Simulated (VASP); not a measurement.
# TiGa3 (I4/mmm) in VASP: notebook

The runs below take TiGa3 through relaxation of shape and atoms at fixed volume, with PBEsol.

Everything below comes from runs of VASP 6.6.1. Logs are shortened: lines on timing, memory, paths and dates and some standing lists are left out, and cuts for length are marked.

## (1) The cell of the first run

It takes space group I4/mmm (No. 139, tetragonal). The conventional cell has a = 3.597 Å, b = 3.597 Å, c = 8.279 Å, α = 90.00°, β = 90.00°, γ = 90.00°. Within 3.4 Å of Ti (site symmetry 4/mmm) lie 12 Ga at 2.54 to 2.74 Å. Ga (site symmetry 4/mmm) has 4 Ti at 2.54 Å and 8 Ga at 2.74 Å within 3.4 Å. Ga (site symmetry -4m2) has 8 Ga at 2.54 to 2.74 Å and 4 Ti at 2.74 Å within 3.4 Å.

## (2) Relaxation of shape and atoms at fixed volume, PBEsol (13.39 Å³/atom)

File INCAR:

```
SYSTEM = TiGa3
PREC = Accurate ; ENCUT = 500
EDIFF = 1E-7 ; ISMEAR = 0
SIGMA = 0.1 ; LREAL = .FALSE.
LASPH = .TRUE. ; NELM = 120
ALGO = Normal ; ISIF = 4
LWAVE = .FALSE. ; LCHARG = .FALSE.
GGA = PS ; IBRION = 2
NSW = 50 ; EDIFFG = -0.01
GGA_COMPAT = .FALSE. ; NELMIN = 4
```

File KPOINTS:

```
regular mesh
0
G
  16 16 16
  0 0 0
```

File POSCAR:

```
TiGa3
1.0
   -1.7984485478      1.7984485478      4.1397314104
    1.7984485478     -1.7984485478      4.1397314104
    1.7984485478      1.7984485478     -4.1397314104
Ti Ga
1 3
Direct
    0.0000000000      0.0000000000      0.0000000000
    0.5000000000      0.5000000000      0.0000000000
    0.7500000000      0.2500000000      0.5000000000
    0.2500000000      0.7500000000      0.5000000000
```

Potentials or basis: VASP PAW PBE potentials, release 64 (Ti_sv, Ga_d).

Command:

```
$ cat potpaw_PBE.64/Ti_sv/POTCAR potpaw_PBE.64/Ga_d/POTCAR > POTCAR
$ mpirun -np 1 vasp_std > vasp.out
```

OUTCAR:

```text
SYSTEM = TiGa3
   PREC = Accurate
   ENCUT = 500
   EDIFF = 1E-7
   ISMEAR = 0
   LREAL = .FALSE.
   LASPH = .TRUE.
   NELM = 120
   ISIF = 4
   GGA = PS
   IBRION = 2
   NSW = 50
   EDIFFG = -0.01
   NELMIN = 4

 ion  position               nearest neighbor table
   1  0.000  0.000  0.000-   2 2.54   2 2.54   2 2.54   2 2.54   4 2.74   3 2.74   4 2.74   4 2.74
                             3 2.74   3 2.74   4 2.74   3 2.74
   2  0.500  0.500  0.000-   1 2.54   1 2.54   1 2.54   1 2.54   4 2.74   3 2.74   4 2.74   3 2.74
                             4 2.74   4 2.74   3 2.74   3 2.74
   3  0.750  0.250  0.500-   4 2.54   4 2.54   4 2.54   4 2.54   2 2.74   1 2.74   2 2.74   1 2.74
                             2 2.74   2 2.74   1 2.74   1 2.74
   4  0.250  0.750  0.500-   3 2.54   3 2.54   3 2.54   3 2.54   2 2.74   1 2.74   2 2.74   2 2.74
                             1 2.74   1 2.74   2 2.74   1 2.74

  LATTYP: Found a body centered tetragonal cell.
 ALAT       =     3.5968970956
 C/A-ratio  =     2.3018347761

  Lattice vectors:

 A1 = (  -1.7984485478,   1.7984485478,   4.1397314104)
 A2 = (   1.7984485478,  -1.7984485478,   4.1397314104)
 A3 = (   1.7984485478,   1.7984485478,  -4.1397314104)

Analysis of symmetry for initial positions (statically):
=====================================================================
 Subroutine PRICEL returns:
 Original cell was already a primitive cell.

 Routine SETGRP: Setting up the symmetry group for a
 body centered tetragonal supercell.

 Subroutine GETGRP returns: Found 16 space group operations
 (whereof 16 operations were pure point group operations)
 out of a pool of 16 trial point group operations.

The static configuration has the point symmetry D_4h.

Analysis of symmetry for dynamics (positions and initial velocities):
=====================================================================
 Subroutine PRICEL returns:
 Original cell was already a primitive cell.

 Routine SETGRP: Setting up the symmetry group for a
 body centered tetragonal supercell.

 Subroutine GETGRP returns: Found 16 space group operations
 (whereof 16 operations were pure point group operations)
 out of a pool of 16 trial point group operations.

The dynamic configuration has the point symmetry D_4h.

[... 160 lines left out ...]
  in kB      197.0652955    197.0652955    191.8423246      0.0000000      0.0000000      0.0000000
  external PRESSURE =     195.3243052 kB  Pullay stress =       0.0000000 kB

 VOLUME and BASIS-vectors are now :
 -----------------------------------------------------------------------------
  energy-cutoff  :      500.00
  volume of cell :       53.56
      direct lattice vectors                 reciprocal lattice vectors
    -1.798448548  1.798448548  4.139731410     0.000000000  0.278017406  0.120780783
     1.798448548 -1.798448548  4.139731410     0.278017406  0.000000000  0.120780783
     1.798448548  1.798448548 -4.139731410     0.278017406  0.278017406  0.000000000

 POSITION                                       TOTAL-FORCE (eV/Angst)
 -----------------------------------------------------------------------------------
      0.00000      0.00000      0.00000        -0.000000      0.000000     -0.000000
      0.00000      0.00000      4.13973        -0.000000      0.000000     -0.000000
     -0.00000      1.79845      2.06987         0.000000     -0.000000      0.000000
      1.79845     -0.00000      2.06987         0.000000      0.000000     -0.000000
 -----------------------------------------------------------------------------------
    total drift:                               -0.000000      0.000000      0.000000

  FREE ENERGIE OF THE ION-ELECTRON SYSTEM (eV)
  ---------------------------------------------------
  free  energy   TOTEN  =       -19.7312696390 eV

  energy  without entropy=      -19.7247842646  energy(sigma->0) =      -19.72802695

--------------------------------------- Ionic step        2  -------------------------------------------

 number of electron      51.0000002 magnetization

 Free energy of the ion-electron system (eV)
  ---------------------------------------------------
  ext. energy  EPLUGINS =         0.00000000
  ---------------------------------------------------
  free energy    TOTEN  =       -19.73139117 eV

  energy without entropy =      -19.72490092  energy(sigma->0) =      -19.72814604

 E-fermi :   9.2973     XC(G=0): -12.9910

 val. band max:        9.2944376852   @ k =   0.5000   0.5000   0.3125
 cond. band min:       9.2978379273   @ k =  -0.4375   0.5000   0.3125
 fundamental gap:      0.0034002421
 Fermi energy:         9.2973373468

 k-point     1 :       0.0000    0.0000    0.0000
  band No.  band energies     occupation
      1     -46.8285      2.00000
      2     -23.2923      2.00000
      3     -23.2923      2.00000
      4     -23.2069      2.00000
      5      -5.9975      2.00000
      6      -5.8418      2.00000
[... 781 lines left out ...]
     29      12.0019      0.00000
     30      12.5587      0.00000

 [... further k-points ...]

------------------------ aborting loop because EDIFF is reached ----------------------------------------

  FORCE on cell =-STRESS in cart. coord.  units (eV):
  Direction    XX          YY          ZZ          XY          YZ          ZX
  --------------------------------------------------------------------------------------
  -------------------------------------------------------------------------------------
  Total        6.5200367      6.5200367      6.5229509      0.0000000      0.0000000      0.0000000
  in kB      195.0439261    195.0439261    195.1311045      0.0000000      0.0000000      0.0000000
  external PRESSURE =     195.0729856 kB  Pullay stress =       0.0000000 kB

 VOLUME and BASIS-vectors are now :
 -----------------------------------------------------------------------------
  energy-cutoff  :      500.00
  volume of cell :       53.56
      direct lattice vectors                 reciprocal lattice vectors
    -1.799711795  1.799711795  4.133921960     0.000000000  0.277822261  0.120950517
     1.799711795 -1.799711795  4.133921960     0.277822261  0.000000000  0.120950517
     1.799711795  1.799711795 -4.133921960     0.277822261  0.277822261  0.000000000

 POSITION                                       TOTAL-FORCE (eV/Angst)
 -----------------------------------------------------------------------------------
      3.59942      0.00000      0.00000        -0.000000     -0.000000      0.000000
      1.79971      1.79971      0.00000        -0.000000     -0.000000      0.000000
     -0.00000      1.79971      2.06696         0.000000      0.000000     -0.000000
      1.79971     -0.00000      2.06696         0.000000     -0.000000      0.000000
 -----------------------------------------------------------------------------------
    total drift:                                0.000000      0.000000      0.000000

  FREE ENERGIE OF THE ION-ELECTRON SYSTEM (eV)
  ---------------------------------------------------
  free  energy   TOTEN  =       -19.7313911707 eV

  energy  without entropy=      -19.7249009176  energy(sigma->0) =      -19.72814604

 reached required accuracy - stopping structural energy minimisation
```

Wall time 37 min (1 thread of Oxide Virtual Turin-like, shared host); peak memory 0.53 GiB.

Results:

```yaml
Free_energy: -19.7314 eV
Energy_gained_by_relaxing: 0.0 meV/atom
Ionic_steps: 2
Pressure_after_relaxing: 19.5 GPa
Band_gap_on_the_k_mesh: zero (an odd number of electrons rules out a gap without spin polarisation)
```

Step by step:
```
step  energy change (eV)  largest force (eV/Å)  pressure (GPa)  volume (Å³)
   1              0.0000                0.0000           19.53        53.56
   2             -0.0001                0.0000           19.51        53.56
```

Final structure:
```
Ti Ga
1.0
    -1.79971    1.79971    4.13392
     1.79971   -1.79971    4.13392
     1.79971    1.79971   -4.13392
Ti Ga
1 3
Direct
  0.00000 0.00000 0.00000
  0.50000 0.50000 0.00000
  0.75000 0.25000 0.50000
  0.25000 0.75000 0.50000
```

Levels at points of the mesh, in eV from the Fermi level:
```
           k point  band 24  band 25  band 26  band 27  band 28  band 29
(0.00, 0.00, 0.00)    -1.56    -1.48     1.36     1.38     2.48     2.48
(0.50, 0.00, 0.00)    -1.39    -0.40     0.60     1.98     3.15     3.15
(0.50, 0.50, 0.00)    -3.31    -2.66    -1.29     2.14     2.43     3.24
(0.50, 0.50, 0.50)    -1.37    -0.07     1.08     1.08     1.40     4.35
```

Caveat: the PAW data sets were made with another functional, which shifts forces and pressure a little.

## (3) Relaxation of shape and atoms at fixed volume, PBEsol (14.30 Å³/atom)

This run uses another cell than the first one, of 14.30 Å³/atom.

File INCAR:

```
PREC = Accurate
ENCUT = 500
EDIFF = 1E-7
ISMEAR = 0
SIGMA = 0.1
LREAL = F
LASPH = T
NELM = 120
ALGO = Normal
ISIF = 4
LWAVE = F
LCHARG = F
GGA = PS
IBRION = 2
NSW = 50
EDIFFG = -0.01
GGA_COMPAT = F
NELMIN = 4
```

File KPOINTS:

```
regular mesh
0
Gamma
  16 16 16
```

File POSCAR:

```
TiGa3
1.0
   -1.8360367842      1.8360367842      4.2427810979
    1.8360367842     -1.8360367842      4.2427810979
    1.8360367842      1.8360367842     -4.2427810979
Ti Ga
1 3
Direct
    0.0000000000      0.0000000000      0.0000000000
    0.5000000000      0.5000000000      0.0000000000
    0.7500000000      0.2500000000      0.5000000000
    0.2500000000      0.7500000000      0.5000000000
```

Potentials or basis: VASP PAW PBE potentials, release 64 (Ti_sv, Ga_d).

Command:

```
$ cat potpaw_PBE.64/Ti_sv/POTCAR potpaw_PBE.64/Ga_d/POTCAR > POTCAR
$ mpirun -np 1 vasp_std > vasp.out
```

OUTCAR:

```text
PREC = Accurate
   ENCUT = 500
   EDIFF = 1E-7
   ISMEAR = 0
   LREAL = F
   LASPH = T
   NELM = 120
   ISIF = 4
   GGA = PS
   IBRION = 2
   NSW = 50
   EDIFFG = -0.01
   NELMIN = 4

 ion  position               nearest neighbor table
   1  0.000  0.000  0.000-   2 2.60   2 2.60   2 2.60   2 2.60   4 2.81   3 2.81   4 2.81   4 2.81
                             3 2.81   3 2.81   4 2.81   3 2.81
   2  0.500  0.500  0.000-   1 2.60   1 2.60   1 2.60   1 2.60   4 2.81   3 2.81   4 2.81   3 2.81
                             4 2.81   4 2.81   3 2.81   3 2.81
[... 1048 lines left out ...]
  -------------------------------------------------------------------------------------
  Total        2.9375213      2.9375213      2.9246502      0.0000000     -0.0000000      0.0000000
  in kB       82.2655935     82.2655935     81.9051358      0.0000000     -0.0000000      0.0000000
  external PRESSURE =      82.1454409 kB  Pullay stress =       0.0000000 kB

 VOLUME and BASIS-vectors are now :
 -----------------------------------------------------------------------------
  energy-cutoff  :      500.00
  volume of cell :       57.21
      direct lattice vectors                 reciprocal lattice vectors
    -1.837103712  1.837103712  4.237854400     0.000000000  0.272167541  0.117984233
     1.837103712 -1.837103712  4.237854400     0.272167541  0.000000000  0.117984233
     1.837103712  1.837103712 -4.237854400     0.272167541  0.272167541  0.000000000

 POSITION                                       TOTAL-FORCE (eV/Angst)
 -----------------------------------------------------------------------------------
      1.83710     -1.83710      4.23785        -0.000000      0.000000     -0.000000
      0.00000      0.00000      4.23785        -0.000000      0.000000     -0.000000
      0.00000      1.83710      2.11893         0.000000      0.000000     -0.000000
      1.83710      0.00000      2.11893        -0.000000     -0.000000      0.000000
 -----------------------------------------------------------------------------------
    total drift:                               -0.000000      0.000000      0.000000

  FREE ENERGIE OF THE ION-ELECTRON SYSTEM (eV)
  ---------------------------------------------------
  free  energy   TOTEN  =       -20.0412175685 eV

  energy  without entropy=      -20.0343570522  energy(sigma->0) =      -20.03778731

 reached required accuracy - stopping structural energy minimisation
```

OSZICAR:

```text
N       E                     dE             d eps       ncg     rms          rms(c)
DAV:   1     0.397381559366E+03    0.39738E+03   -0.24379E+04 21692   0.312E+03
DAV:   2     0.275965710184E+02   -0.36978E+03   -0.36363E+03 21336   0.591E+02
DAV:   3    -0.191644211370E+02   -0.46761E+02   -0.45964E+02 26256   0.173E+02
[... 16 lines left out ...]
DAV:   2    -0.200414862974E+02    0.46776E-03   -0.11567E-03 23176   0.510E-01    0.105E-01
DAV:   3    -0.200412120082E+02    0.27429E-03   -0.43352E-04 25888   0.323E-01    0.151E-02
DAV:   4    -0.200412183895E+02   -0.63813E-05   -0.12090E-04 22382   0.116E-01    0.859E-03
DAV:   5    -0.200412176863E+02    0.70311E-06   -0.72494E-06 31588   0.272E-02    0.423E-03
DAV:   6    -0.200412175492E+02    0.13715E-06   -0.41670E-07 20166   0.235E-02    0.101E-03
DAV:   7    -0.200412175685E+02   -0.19279E-07   -0.29196E-07 19920   0.536E-03
   2 F= -.20041218E+02 E0= -.20037787E+02  d E =-.920103E-04
```

It took 30 min on 1 thread of Oxide Virtual Turin-like, shared host; peak memory 0.55 GiB.

Results:

```yaml
Free_energy: -20.0412 eV
Energy_gained_by_relaxing: 0.0 meV/atom
Ionic_steps: 2
Pressure_after_relaxing: 8.2 GPa
Band_gap_on_the_k_mesh: zero (an odd number of electrons rules out a gap without spin polarisation)
```

Final structure:
```
CELL_PARAMETERS angstrom
-1.83710 1.83710 4.23785
1.83710 -1.83710 4.23785
1.83710 1.83710 -4.23785
ATOMIC_POSITIONS crystal
Ti 0.00000 0.00000 0.00000
Ga 0.50000 0.50000 0.00000
Ga 0.75000 0.25000 0.50000
Ga 0.25000 0.75000 0.50000
```

Levels at points of the mesh, in eV from the Fermi level:
| k point | band 24 | band 25 | band 26 | band 27 | band 28 | band 29 |
| --- | --- | --- | --- | --- | --- | --- |
| (0.00, 0.00, 0.00) | -1.43 | -1.35 | 0.98 | 1.27 | 2.32 | 2.32 |
| (0.50, 0.00, 0.00) | -1.29 | -0.37 | 0.57 | 1.83 | 2.93 | 3.01 |
| (0.50, 0.50, 0.00) | -3.17 | -2.61 | -1.19 | 1.97 | 2.22 | 2.89 |
| (0.50, 0.50, 0.50) | -1.28 | -0.09 | 1.00 | 1.00 | 1.28 | 3.78 |

Caveat: the PAW data sets were made with another functional, which shifts forces and pressure a little.
